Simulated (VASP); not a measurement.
# YTe (Fm-3m) in VASP: further runs

The runs below take YTe through single point, relaxation of cell and atoms, with PBEsol.

Everything below comes from runs of VASP 6.6.1. Logs are shortened: lines on timing, memory, paths and dates and some standing lists are left out, and cuts for length are marked.

## Step 1: The crystal as given

It takes space group Fm-3m (No. 225, cubic). The conventional cell has a = 6.080 Å, b = 6.080 Å, c = 6.080 Å, α = 90.00°, β = 90.00°, γ = 90.00°. Around Y (site symmetry m-3m) lie 6 Te at 3.04 Å. Te (site symmetry m-3m) is surrounded by 6 Y at 3.04 Å.

## Step 2: Single point, PBEsol

Input file INCAR:

```
SYSTEM = YTe
ALGO = Normal
EDIFF = 1E-7
ENCUT = 520
GGA = PS
ISIF = 2
ISMEAR = 0
LASPH = .TRUE.
LCHARG = .FALSE.
LREAL = .FALSE.
LWAVE = .FALSE.
NBANDS = 16
NELM = 60
PREC = Accurate
SIGMA = 0.1
```

Input file KPOINTS:

```
k-points
0
G
  12 12 12
  0 0 0
```

Input file POSCAR:

```
YTe
1.0
    0.0000000000      3.0400000000      3.0400000000
    3.0400000000      0.0000000000      3.0400000000
    3.0400000000      3.0400000000      0.0000000000
Y Te
1 1
Direct
    0.5000000000      0.5000000000      0.5000000000
    0.0000000000      0.0000000000      0.0000000000
```

Potentials or basis: VASP PAW PBE potentials, release 64 (Y_sv, Te).

Started as:

```
$ cat potpaw_PBE.64/Y_sv/POTCAR potpaw_PBE.64/Te/POTCAR > POTCAR
$ mpirun -np 1 vasp_std > vasp.out
```

OUTCAR:

```text
SYSTEM = YTe
   EDIFF = 1E-7
   ENCUT = 520
   GGA = PS
   ISIF = 2
   ISMEAR = 0
   LASPH = .TRUE.
   LREAL = .FALSE.
   NELM = 60
   PREC = Accurate

 ion  position               nearest neighbor table
   1  0.500  0.500  0.500-   2 3.04   2 3.04   2 3.04   2 3.04   2 3.04   2 3.04
   2  0.000  0.000  0.000-   1 3.04   1 3.04   1 3.04   1 3.04   1 3.04   1 3.04

  LATTYP: Found a face centered cubic cell.
 ALAT       =     6.0800000000

  Lattice vectors:

 A1 = (   0.0000000000,   3.0400000000,   3.0400000000)
 A2 = (   3.0400000000,   0.0000000000,   3.0400000000)
 A3 = (   3.0400000000,   3.0400000000,   0.0000000000)

Analysis of symmetry for initial positions (statically):
=====================================================================
 Subroutine PRICEL returns:
 Original cell was already a primitive cell.

 Routine SETGRP: Setting up the symmetry group for a
 face centered cubic supercell.

 Subroutine GETGRP returns: Found 48 space group operations
 (whereof 48 operations were pure point group operations)
 out of a pool of 48 trial point group operations.

The static configuration has the point symmetry O_h .

Analysis of symmetry for dynamics (positions and initial velocities):
=====================================================================
 Subroutine PRICEL returns:
 Original cell was already a primitive cell.

 Routine SETGRP: Setting up the symmetry group for a
 face centered cubic supercell.

 Subroutine GETGRP returns: Found 48 space group operations
 (whereof 48 operations were pure point group operations)
 out of a pool of 48 trial point group operations.

The dynamic configuration has the point symmetry O_h .

 Subroutine INISYM returns: Found 48 space group operations
 (whereof 48 operations are pure point group operations),
 and found     1 'primitive' translations

----------------------------------------------------------------------------------------

                                     Primitive cell

  volume of cell :      56.1889

  direct lattice vectors                    reciprocal lattice vectors
     0.000000000  3.040000000  3.040000000    -0.164473684  0.164473684  0.164473684
     3.040000000  0.000000000  3.040000000     0.164473684 -0.164473684  0.164473684
     3.040000000  3.040000000  0.000000000     0.164473684  0.164473684 -0.164473684

  length of vectors
     4.299209230  4.299209230  4.299209230     0.284876778  0.284876778  0.284876778

  position of ions in fractional coordinates (direct lattice)
[... 79 lines left out ...]
   EDIFF  = 0.1E-06   stopping-criterion for ELM
   LREAL  =      F    real-space projection
   EDIFFG = 0.1E-05   stopping-criterion for IOM
   NSW    =      0    number of steps for IOM
   IBRION =     -1    ionic relax: 0-MD 1-quasi-New 2-CG
   NFREE  =      0    steps in history (QN), initial steepest desc. (CG)
   ISIF   =      2    stress and relaxation
   ISYM   =      2    0-nonsym 1-usesym 2-fastsym
   POTIM  = 0.5000    time-step for ionic-motion
   TEBEG  =    0.0;   TEEND  =   0.0 temperature during run
   PSTRESS=    0.0 pullay stress
   NELECT =      17.0000    total number of electrons
   NUPDOWN=      -1.0000    fix difference up-down
   EMIN   =  10.00;   EMAX   =-10.00  energy-range for DOS
   EFERMI =   0.00;   METHOD = LEGACY
   ISMEAR =     0;   SIGMA  =   0.10  broadening in eV -4-tet -1-fermi 0-gaus
   EFERMI_NEDOS =   21; number of points for ismear=-14 and -15
   IALGO  =     38    algorithm
   IMIX   =      4    mixing-type and parameters
     AMIX     =   0.40;   BMIX     =  1.00
     AMIX_MAG =   1.60;   BMIX_MAG =  1.00
  volume/ion in A,a.u.               =      28.09       189.59
  Fermi-wavevector in a.u.,A,eV,Ry     =   1.099025  2.076856 16.433877  1.207856
  Thomas-Fermi vector in A             =   2.235412
   LORBIT       =      0    0 simple, 1 ext, 2 COOP (PROOUT), +10 PAW based schemes
   GGA     = PS    functional components
   LHFCALC =     F    Hartree Fock is set to
   AEXX    =    0.0000 exact exchange contribution
   IVDW    =     0    specifies the selected vdW correction
   LEPSILON=     F    determine dielectric tensor
   LRPA    =     F    only Hartree local field effects (RPA)
 non-spin polarized calculation
 Gauss-broadening in eV      SIGMA  =   0.10
  energy-cutoff  :      520.00
  volume of cell :       56.19
 maximum number of plane-waves:      1540
   NGX = 15   NGY = 15   NGZ = 15

 number of electron      17.0000001 magnetization

 Free energy of the ion-electron system (eV)
  ---------------------------------------------------
  ext. energy  EPLUGINS =         0.00000000
  ---------------------------------------------------
  free energy    TOTEN  =       -13.09697963 eV

  energy without entropy =      -13.09380982  energy(sigma->0) =      -13.09539473

 E-fermi :   6.9556     XC(G=0): -10.0736

 val. band max:        6.8663350639   @ k =   0.5000   0.2500   0.0833
 cond. band min:       6.9635304987   @ k =   0.1667   0.0000   0.0000
 fundamental gap:      0.0971954348
 Fermi energy:         6.9556292007

 k-point     1 :       0.0000    0.0000    0.0000
  band No.  band energies     occupation
      1     -36.7137      2.00000
      2     -16.7340      2.00000
      3     -16.7340      2.00000
      4     -16.7340      2.00000
      5      -6.3447      2.00000
      6       4.7688      2.00000
[... 433 lines left out ...]
      3     -16.7657      2.00000
      4     -16.7455      2.00000
      5      -5.2236      2.00000
      6       0.9007      2.00000
[... 8 lines left out ...]
     15      13.0875      0.00000
     16      13.4541      0.00000

 [... further k-points ...]

------------------------ aborting loop because EDIFF is reached ----------------------------------------

  FORCE on cell =-STRESS in cart. coord.  units (eV):
  Direction    XX          YY          ZZ          XY          YZ          ZX
  --------------------------------------------------------------------------------------
  -------------------------------------------------------------------------------------
  Total        0.0111332      0.0111332      0.0111332     -0.0000000     -0.0000000      0.0000000
  in kB        0.3174519      0.3174519      0.3174519     -0.0000000     -0.0000000      0.0000000
  external PRESSURE =       0.3174519 kB  Pullay stress =       0.0000000 kB

 VOLUME and BASIS-vectors are now :
 -----------------------------------------------------------------------------
  energy-cutoff  :      520.00
  volume of cell :       56.19
      direct lattice vectors                 reciprocal lattice vectors
     0.000000000  3.040000000  3.040000000    -0.164473684  0.164473684  0.164473684
     3.040000000  0.000000000  3.040000000     0.164473684 -0.164473684  0.164473684
     3.040000000  3.040000000  0.000000000     0.164473684  0.164473684 -0.164473684

 POSITION                                       TOTAL-FORCE (eV/Angst)
 -----------------------------------------------------------------------------------
      3.04000      3.04000      3.04000        -0.000000     -0.000000     -0.000000
      0.00000      0.00000      0.00000         0.000000      0.000000      0.000000
 -----------------------------------------------------------------------------------
    total drift:                                0.000000     -0.000000      0.000000

  FREE ENERGIE OF THE ION-ELECTRON SYSTEM (eV)
  ---------------------------------------------------
  free  energy   TOTEN  =       -13.0969796296 eV

  energy  without entropy=      -13.0938098215  energy(sigma->0) =      -13.09539473
```

OSZICAR:

```text
N       E                     dE             d eps       ncg     rms          rms(c)
DAV:   1     0.562940527770E+02    0.56294E+02   -0.72375E+03  2312   0.911E+02
DAV:   2    -0.988947085050E+01   -0.66184E+02   -0.63350E+02  3200   0.203E+02
DAV:   3    -0.135018198905E+02   -0.36123E+01   -0.35865E+01  3616   0.332E+01
DAV:   4    -0.135994687249E+02   -0.97649E-01   -0.97613E-01  2936   0.504E+00
DAV:   5    -0.136013893840E+02   -0.19207E-02   -0.19206E-02  3160   0.636E-01    0.234E+01
DAV:   6    -0.131619470628E+02    0.43944E+00   -0.57151E-01  2712   0.428E+00    0.165E+01
DAV:   7    -0.131176747540E+02    0.44272E-01   -0.45742E-01  3088   0.380E+00    0.297E+00
DAV:   8    -0.130975950395E+02    0.20080E-01   -0.12024E-01  2544   0.209E+00    0.337E-01
DAV:   9    -0.130971808141E+02    0.41423E-03   -0.57073E-03  2752   0.506E-01    0.245E-01
DAV:  10    -0.130969868470E+02    0.19397E-03   -0.60284E-04  2960   0.140E-01    0.175E-01
DAV:  11    -0.130969795884E+02    0.72586E-05   -0.75085E-05  2696   0.666E-02    0.518E-02
DAV:  12    -0.130969800815E+02   -0.49316E-06   -0.71172E-06  3080   0.173E-02    0.480E-02
DAV:  13    -0.130969803892E+02   -0.30767E-06   -0.10102E-05  3664   0.193E-02    0.157E-02
DAV:  14    -0.130969799995E+02    0.38969E-06   -0.72674E-07  2872   0.598E-03    0.928E-03
DAV:  15    -0.130969796111E+02    0.38835E-06   -0.51960E-07  3504   0.408E-03    0.121E-03
DAV:  16    -0.130969796296E+02   -0.18437E-07   -0.12778E-08  1336   0.808E-04
   1 F= -.13096980E+02 E0= -.13095395E+02  d E =-.316981E-02
```

It took 30 s on 1 thread of Intel Xeon 6975P-C (Granite Rapids), shared host; peak memory 0.24 GiB.

Results:

| Item | Value |
| --- | --- |
| Free energy | -13.0970 eV |
| Pressure | 0.0 GPa |
| Band gap on the k mesh | none (metal or under the smearing width) |

Levels at points of the mesh, in eV from the Fermi level:
```csv
k point,band 5,band 6,band 7,band 8,band 9,band 10,band 11,band 12,band 13,band 14
"(0.00, 0.00, 0.00)",-13.30,-2.19,-2.19,-2.19,-0.30,-0.30,-0.30,0.33,0.33,1.48
"(0.50, 0.00, 0.00)",-12.13,-6.40,-4.18,-4.18,1.55,1.78,1.78,1.93,4.56,4.56
"(0.50, 0.50, 0.00)",-12.45,-5.16,-3.34,-3.34,-1.98,1.26,1.47,2.57,2.57,3.33
```

Caveat: the PAW data sets were made with another functional, which shifts forces and pressure a little.

(Part 1 of 3 ends here.)
